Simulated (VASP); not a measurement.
# Si18N24O (a cell with a defect) in VASP: settings compared, part 2 of 2

VASP 6.6.1. The steps go on from the part before.

## (4) Single point, PBE

INCAR

```
SYSTEM = Si18N24O
ALGO = Normal ; EDIFF = 1E-6
ENCUT = 520 ; GGA = PE
GGA_COMPAT = .FALSE. ; ISIF = 2
ISMEAR = -1 ; ISYM = -1
LASPH = .TRUE. ; LCHARG = .FALSE.
LREAL = Auto ; LWAVE = .FALSE.
NBANDS = 126 ; NELECT = 200.0
NELM = 120 ; PREC = Accurate
SIGMA = 0.01
```

KPOINTS

```
explicit points
1
Reciprocal
  0.25000000   0.25000000   0.25000000 1
```

POSCAR

```
Si18N24O
1.0
    7.6633883300      0.0000000000      0.0000000000
   -3.8316941700      6.6366889800      0.0000000000
    0.0000000000      0.0000000000      8.7784169900
Si N O
18 24 1
Direct
    0.2353670438      0.8336774582      0.2521057045
    0.4108361253      0.2382864414      0.0839400772
    0.8290559374      0.6013057131      0.0839756189
    0.1737478102      0.4063622701      0.2498794489
    0.5906423479      0.7678161528      0.2521120838
    0.7664409392      0.1752899682      0.0839474817
    0.2041841090      0.8293715461      0.5838720131
    0.4060852302      0.2427113889      0.4210846904
    0.8415798241      0.6119629852      0.4326642269
    0.1530782178      0.4329930194      0.5839036817
    0.5952213033      0.7758356638      0.5838836325
    0.7643962149      0.1803985396      0.4165446918
    0.2354830013      0.8337225108      0.9156579152
    0.4061579182      0.2427377575      0.7468191597
    0.8416722163      0.6118948789      0.7353541085
    0.1738056519      0.4063871319      0.9178703870
    0.5907057267      0.7677902363      0.9156244240
    0.7644392409      0.1803152150      0.7513638288
    0.3304636936      0.6686263306      0.2485145104
    0.6712682317      0.3393595823      0.0839801756
    0.9717874772      0.6803360853      0.2529626928
    0.3034288731      0.9764587462      0.0838800436
    0.6699841645      0.7041093856      0.0839203698
    0.3339804900      0.3069295557      0.2481957741
    0.0292877382      0.3302111952      0.0838720695
    0.6951536560      0.0304391242      0.2500310708
    0.3405000685      0.6865958332      0.5838364714
    0.6667042263      0.3429901577      0.4150893042
    0.9883433469      0.5692920086      0.5839733981
    0.3049404507      0.9794563252      0.4150670906
    0.6604801322      0.6951104706      0.4162307400
    0.3256148510      0.3134326479      0.5838984416
    0.0277626225      0.3189322276      0.4091287762
    0.7014328166      0.0387251837      0.5838976442
    0.3306061526      0.6686627946      0.9190602371
    0.6668108397      0.3429833772      0.7529777872
    0.9719168537      0.6802278988      0.9150173669
    0.3048261016      0.9794450244      0.7527468799
    0.6606476217      0.6951641118      0.7515740033
    0.3342350580      0.3071221216      0.9196383595
    0.0278186099      0.3186391597      0.7586578546
    0.6950780336      0.0303494710      0.9177872285
   -0.0275752594     -0.1533222369      0.5838873918
```

Potentials or basis: VASP PAW PBE potentials, release 64 (Si, N, O).

On the command line:

```sh
$ cat potpaw_PBE.64/Si/POTCAR potpaw_PBE.64/N/POTCAR potpaw_PBE.64/O/POTCAR > POTCAR
$ mpirun -np 1 vasp_std > vasp.out
```

OUTCAR:

```text
SYSTEM = Si18N24O
   EDIFF = 1E-6
   ENCUT = 520
   GGA = PE
   ISIF = 2
   ISMEAR = -1
   ISYM = -1
   LASPH = .TRUE.
   LREAL = Auto
   NELECT = 200.0
   NELM = 120
   PREC = Accurate

 ion  position               nearest neighbor table
   1  0.235  0.834  0.252-  30 1.73  19 1.75  22 1.75  21 1.76   7 2.92  13 2.95   5 3.01   9 3.06
                             4 3.07   2 3.07   3 3.08   8 3.10
   2  0.411  0.238  0.084-  24 1.74  40 1.74  20 1.74  22 1.75  14 2.96   8 2.96   6 3.00   3 3.02
                             4 3.07  16 3.07   1 3.07  13 3.07
   3  0.829  0.601  0.084-  20 1.75  23 1.75  21 1.76  37 1.76   2 3.02   6 3.05  15 3.06   9 3.06
                             5 3.08  17 3.08   1 3.08  13 3.08
   4  0.174  0.406  0.250-  33 1.70  24 1.74  25 1.74  19 1.75  16 2.91  10 2.95   5 3.01   8 3.04
                             1 3.07   2 3.07   6 3.08  12 3.09
   5  0.591  0.768  0.252-  31 1.72  19 1.74  26 1.76  23 1.76  11 2.91  17 2.95   4 3.01   1 3.01
                             3 3.08   6 3.09  12 3.11
   6  0.766  0.175  0.084-  20 1.74  26 1.75  42 1.75  25 1.75  18 2.92  12 2.92   2 3.00   3 3.05
                             4 3.08  16 3.08   5 3.09  17 3.09
[... 243 lines left out ...]
  band No.  band energies     occupation
      1     -11.8806      2.00000
      2     -10.8997      2.00000
      3     -10.5406      2.00000
      4     -10.2974      2.00000
      5     -10.1362      2.00000
      6      -9.9006      2.00000
[... 104 lines left out ...]
    111      12.4980      0.00000
    112      12.5534      0.00000
 [bands above 112 left out]

------------------------ aborting loop because EDIFF is reached ----------------------------------------

  FORCE on cell =-STRESS in cart. coord.  units (eV):
  Direction    XX          YY          ZZ          XY          YZ          ZX
  --------------------------------------------------------------------------------------
  -------------------------------------------------------------------------------------
  Total       21.6731948     16.9981313     16.9337446      5.0654783     -0.0314571     -0.1291698
  in kB       77.7758937     60.9990760     60.7680196     18.1778508     -0.1128860     -0.4635354
  external PRESSURE =      66.5143298 kB  Pullay stress =       0.0000000 kB

 VOLUME and BASIS-vectors are now :
 -----------------------------------------------------------------------------
  energy-cutoff  :      520.00
  volume of cell :      446.47
      direct lattice vectors                 reciprocal lattice vectors
     7.663388330  0.000000000  0.000000000     0.130490582  0.075338772  0.000000000
    -3.831694170  6.636688980  0.000000000     0.000000000  0.150677545  0.000000000
     0.000000000  0.000000000  8.778416990     0.000000000  0.000000000  0.113915755

 POSITION                                       TOTAL-FORCE (eV/Angst)
 -----------------------------------------------------------------------------------
     -1.39069      5.53286      2.21309        -0.003007     -0.005527     -0.004949
      2.23536      1.58143      0.73686         0.004150     -0.002743     -0.000309
      4.04936      3.99068      0.73717        -0.004242     -0.001477     -0.000927
     -0.22556      2.69690      2.19355         0.002284     -0.001028     -0.001769
      1.58428      5.09576      2.21314        -0.002323      0.005523     -0.002566
      5.20188      1.16335      0.73693         0.001370      0.004769      0.001160
[... 35 lines left out ...]
      5.21036      0.20142      8.05672         0.001342     -0.004221     -0.000420
      4.20786      5.61914      5.12561        -0.033162      0.020313     -0.000677
 -----------------------------------------------------------------------------------
    total drift:                               -0.006533      0.001493     -0.002446

  FREE ENERGIE OF THE ION-ELECTRON SYSTEM (eV)
  ---------------------------------------------------
  free  energy   TOTEN  =      -330.8146275166 eV

  energy  without entropy=     -330.8146275166  energy(sigma->0) =     -330.81462752
```

stdout:

```text
POSCAR found type information on POSCAR SiN O
 POSCAR found :  3 types and      43 ions
 scaLAPACK will be used
 LDA part: xc-table for (Slater+PW92), standard interpolation
 POSCAR, INCAR and KPOINTS ok, starting setup
 FFT: planning ... GRIDC
 FFT: planning ... GRID_SOFT
 FFT: planning ... GRID
 WAVECAR not read
 entering main loop
 the old and the new charge density differ
 old charge density:   198.00000 new  200.00000
    0.500E+01
```

Run time: 3 min. Hardware: 1 thread of Intel Xeon Platinum 8259CL at 2.50GHz (Skylake/Cascade Lake), shared host; peak memory 0.54 GiB.

Results:

- Free energy: -330.8146 eV
- Largest force: 0.073 eV/Å

Forces in eV/Å, atoms in the order of the input:
```
Si  -0.003 -0.006 -0.005
Si   0.004 -0.003  0.000
Si  -0.004 -0.001 -0.001
Si   0.002 -0.001 -0.002
Si  -0.002  0.006 -0.003
Si   0.001  0.005  0.001
Si   0.070  0.020 -0.001
Si   0.003 -0.005 -0.011
Si  -0.012 -0.024 -0.034
Si   0.004 -0.017  0.001
Si   0.003  0.012  0.000
Si   0.009 -0.003 -0.001
Si  -0.004 -0.004  0.003
Si   0.003 -0.006  0.010
Si  -0.013 -0.024  0.034
Si   0.004  0.000  0.001
Si   0.000  0.005  0.004
Si   0.009 -0.002  0.002
N   -0.002 -0.003  0.000
N   -0.001 -0.002  0.000
N    0.005  0.005 -0.004
N    0.000  0.001  0.000
N   -0.003  0.002  0.000
N   -0.003  0.000  0.002
N    0.004  0.001  0.000
N    0.002 -0.005  0.001
N   -0.003  0.001  0.000
N   -0.003 -0.005  0.003
N   -0.011  0.013  0.000
N   -0.008  0.004  0.003
N    0.002  0.007  0.007
N   -0.001  0.000  0.000
N   -0.005  0.005  0.001
N    0.000 -0.006  0.000
N   -0.002 -0.003  0.001
N   -0.003 -0.005 -0.003
N    0.005  0.005  0.003
N   -0.008  0.005 -0.003
N    0.002  0.006 -0.008
N   -0.003  0.000 -0.001
N   -0.006  0.005 -0.001
N    0.001 -0.004  0.000
O   -0.033  0.020 -0.001
```

Caveat: the cell carries a net charge on a neutralising background, which shifts energy and pressure; the cell is charged against a uniform background, so pressure and absolute levels hang on convention.

## (5) Single point, PBE

INCAR is that of step 4.

KPOINTS is that of step 4.

Edit POSCAR of step 4 so:

```diff
@@ -16,3 +16,3 @@
     0.4060852302      0.2427113889      0.4210846904
-    0.8415798241      0.6119629852      0.4326642269
+    0.8415797487      0.6119628345      0.4326642269
     0.1530782178      0.4329930194      0.5839036817
@@ -31,3 +31,3 @@
     0.6699841645      0.7041093856      0.0839203698
-    0.3339804900      0.3069295557      0.2481957741
+    0.3339803595      0.3069295557      0.2481957741
     0.0292877382      0.3302111952      0.0838720695
@@ -48,3 +48,3 @@
     0.3342350580      0.3071221216      0.9196383595
-    0.0278186099      0.3186391597      0.7586578546
+    0.0278186853      0.3186393104      0.7586578546
     0.6950780336      0.0303494710      0.9177872285
```

On the command line:

```sh
$ cat potpaw_PBE.64/Si/POTCAR potpaw_PBE.64/N/POTCAR potpaw_PBE.64/O/POTCAR > POTCAR
$ mpirun -np 1 vasp_std > vasp.out
```

Wall time 2.8 min (1 thread of Intel Xeon Platinum 8259CL at 2.50GHz (Skylake/Cascade Lake), shared host); peak memory 0.53 GiB.

It converged, with:

```yaml
Free_energy: -330.8146 eV
Largest_force: 0.073 eV/Å
```

Forces on the atoms (eV/Å):
```
Si  -0.003 -0.006 -0.005
Si   0.004 -0.003  0.000
Si  -0.004 -0.001 -0.001
Si   0.002 -0.001 -0.002
Si  -0.002  0.006 -0.003
Si   0.001  0.005  0.001
Si   0.070  0.020 -0.001
Si   0.003 -0.005 -0.011
Si  -0.012 -0.024 -0.034
Si   0.004 -0.017  0.001
Si   0.003  0.012  0.000
Si   0.009 -0.003 -0.001
Si  -0.004 -0.004  0.003
Si   0.003 -0.006  0.010
Si  -0.013 -0.024  0.034
Si   0.004  0.000  0.001
Si   0.000  0.005  0.004
Si   0.009 -0.002  0.002
N   -0.002 -0.003  0.000
N   -0.001 -0.002  0.000
N    0.005  0.005 -0.004
N    0.000  0.001  0.000
N   -0.003  0.002  0.000
N   -0.003  0.000  0.002
N    0.004  0.001  0.000
N    0.002 -0.005  0.001
N   -0.003  0.001  0.000
N   -0.003 -0.005  0.003
N   -0.011  0.013  0.000
N   -0.008  0.004  0.003
N    0.002  0.007  0.007
N   -0.001  0.000  0.000
N   -0.005  0.005  0.001
N    0.000 -0.006  0.000
N   -0.002 -0.003  0.001
N   -0.003 -0.005 -0.003
N    0.005  0.005  0.003
N   -0.008  0.005 -0.003
N    0.002  0.006 -0.008
N   -0.003  0.000 -0.001
N   -0.006  0.005 -0.001
N    0.001 -0.004  0.000
O   -0.033  0.020 -0.001
```

Levels at points of the mesh, in eV from the Fermi level:
| k point | band 97 | band 98 | band 99 | band 100 | band 101 | band 102 | band 103 | band 104 |
| --- | --- | --- | --- | --- | --- | --- | --- | --- |
| (0.25, 0.25, 0.25) | -0.90 | -0.81 | -0.74 | -0.30 | 3.53 | 4.13 | 4.26 | 4.48 |

Caveat: the cell carries a net charge on a neutralising background, which shifts energy and pressure; the cell is charged against a uniform background, so pressure and absolute levels hang on convention.

## (6) Single point, PBE

INCAR

```
PREC = Accurate ; ENCUT = 520
EDIFF = 1E-6 ; ISMEAR = -1
SIGMA = 0.01 ; LREAL = Auto
LASPH = T ; NELM = 120
ALGO = Normal ; ISIF = 2
LWAVE = F ; LCHARG = F
GGA = PE ; NBANDS = 126
GGA_COMPAT = F ; ISYM = -1
```

KPOINTS is that of step 5.

POSCAR

```
Si18N24O
1.0
    7.6633883300      0.0000000000      0.0000000000
   -3.8316941700      6.6366889800      0.0000000000
    0.0000000000      0.0000000000      8.7784169900
Si N O
18 24 1
Direct
    0.2355381661      0.8290220139      0.2477970341
    0.4051191330      0.2330885543      0.0816534871
    0.8258663539      0.5969985025      0.0815960612
    0.1732606272      0.4081213892      0.2481970539
    0.5916462651      0.7697970054      0.2473484399
    0.7679305907      0.1758502889      0.0816230103
    0.2344947015      0.8467139381      0.5815651758
    0.4058725048      0.2337701619      0.4136425989
    0.8150480173      0.5916896877      0.4071709041
    0.1754598418      0.4114950002      0.5815978564
    0.5878014802      0.7696462455      0.5815378811
    0.7670925209      0.1741582597      0.4148374412
    0.2356087780      0.8290697374      0.9153191919
    0.4059149833      0.2337944580      0.7496774781
    0.8151180638      0.5917813564      0.7560182272
    0.1732589113      0.4081174007      0.9149601659
    0.5916498377      0.7698166527      0.9157151343
    0.7670767197      0.1741493889      0.7483659165
    0.3322643148      0.6674384720      0.2461776714
    0.6664107677      0.3357048865      0.0816066791
    0.9701677051      0.6753491376      0.2481920980
    0.3010084397      0.9723361120      0.0816069004
    0.6684909620      0.7006855154      0.0815631802
    0.3273189931      0.3002461378      0.2479175717
    0.0296533981      0.3337442294      0.0816014777
    0.7034225689      0.0314334949      0.2476359964
    0.3277719798      0.6731003669      0.5815481853
    0.6662843288      0.3343877317      0.4136026766
    0.9553195613      0.6694874272      0.5815719003
    0.3215090819      0.9767538898      0.4089195882
    0.6600725445      0.6956315309      0.4142880200
    0.3295177449      0.3011103413      0.5816239431
    0.0297164082      0.3357082123      0.4153675984
    0.7002938054      0.0316747337      0.5815584606
    0.3322698006      0.6674155258      0.9168667814
    0.6663415768      0.3344708566      0.7495899332
    0.9702225567      0.6754711471      0.9149674255
    0.3215618649      0.9767463794      0.7542966460
    0.6600853440      0.6956827660      0.7488529056
    0.3273454134      0.3002622779      0.9153176865
    0.0297008741      0.3356066564      0.7478347496
    0.7033241637      0.0314289064      0.9155022517
    0.0236473209     -0.1073330288      0.5817553437
```

Potentials or basis: VASP PAW PBE potentials, release 64 (Si, N, O).

On the command line:

```sh
$ cat potpaw_PBE.64/Si/POTCAR potpaw_PBE.64/N/POTCAR potpaw_PBE.64/O/POTCAR > POTCAR
$ mpirun -np 1 vasp_std > vasp.out
```

It took 2.8 min on 1 thread of Intel Xeon Platinum 8259CL at 2.50GHz (Skylake/Cascade Lake), shared host; peak memory 0.54 GiB.

Results (log left out):

```
Free energy            : -347.0833 eV
Pressure               : 1.3 GPa
Largest force          : 0.198 eV/Å
Band gap on the k mesh : 4.27 eV
```

Forces on the atoms (eV/Å):
```
Si   0.000  0.002  0.005
Si   0.000 -0.007 -0.004
Si  -0.004  0.001 -0.002
Si   0.005  0.000  0.000
Si  -0.003  0.002 -0.001
Si   0.003  0.001  0.001
Si   0.072 -0.006  0.001
Si   0.005 -0.002 -0.006
Si  -0.003 -0.002  0.004
Si  -0.002 -0.003  0.001
Si   0.006  0.009  0.002
Si  -0.001  0.002  0.001
Si  -0.001  0.000  0.005
Si   0.006 -0.001  0.000
Si   0.001 -0.001 -0.006
Si   0.006 -0.001  0.002
Si  -0.002  0.002 -0.001
Si   0.001  0.001 -0.001
N   -0.001 -0.001  0.001
N    0.001  0.001  0.000
N    0.004  0.004  0.004
N   -0.002  0.001 -0.003
N    0.003  0.002  0.000
N   -0.003  0.001  0.004
N    0.001 -0.002 -0.001
N    0.001 -0.002 -0.001
N   -0.002 -0.004 -0.001
N    0.001 -0.004 -0.001
N    0.015 -0.158  0.002
N   -0.012 -0.002 -0.004
N    0.002  0.002 -0.003
N   -0.003 -0.002  0.001
N    0.001 -0.001 -0.001
N    0.002 -0.005 -0.001
N   -0.002 -0.002  0.000
N    0.000 -0.003  0.002
N    0.005  0.005  0.001
N   -0.012  0.000 -0.002
N    0.003  0.002  0.000
N   -0.003  0.001  0.001
N    0.001  0.000  0.002
N    0.000 -0.003  0.001
O   -0.091  0.176 -0.002
```

Stress tensor (GPa, compression positive):
```
 0.66  1.64  0.00
 1.64  1.98 -0.02
 0.00 -0.02  1.33
```

Levels at points of the mesh, in eV from the valence-band top:
```csv
k point,band 95,band 96,band 97,band 98,band 99,band 100,band 101,band 102,band 103,band 104
"(0.25, 0.25, 0.25)",-0.46,-0.36,-0.19,-0.07,0.00,4.27,5.05,5.21,5.34,5.41
```
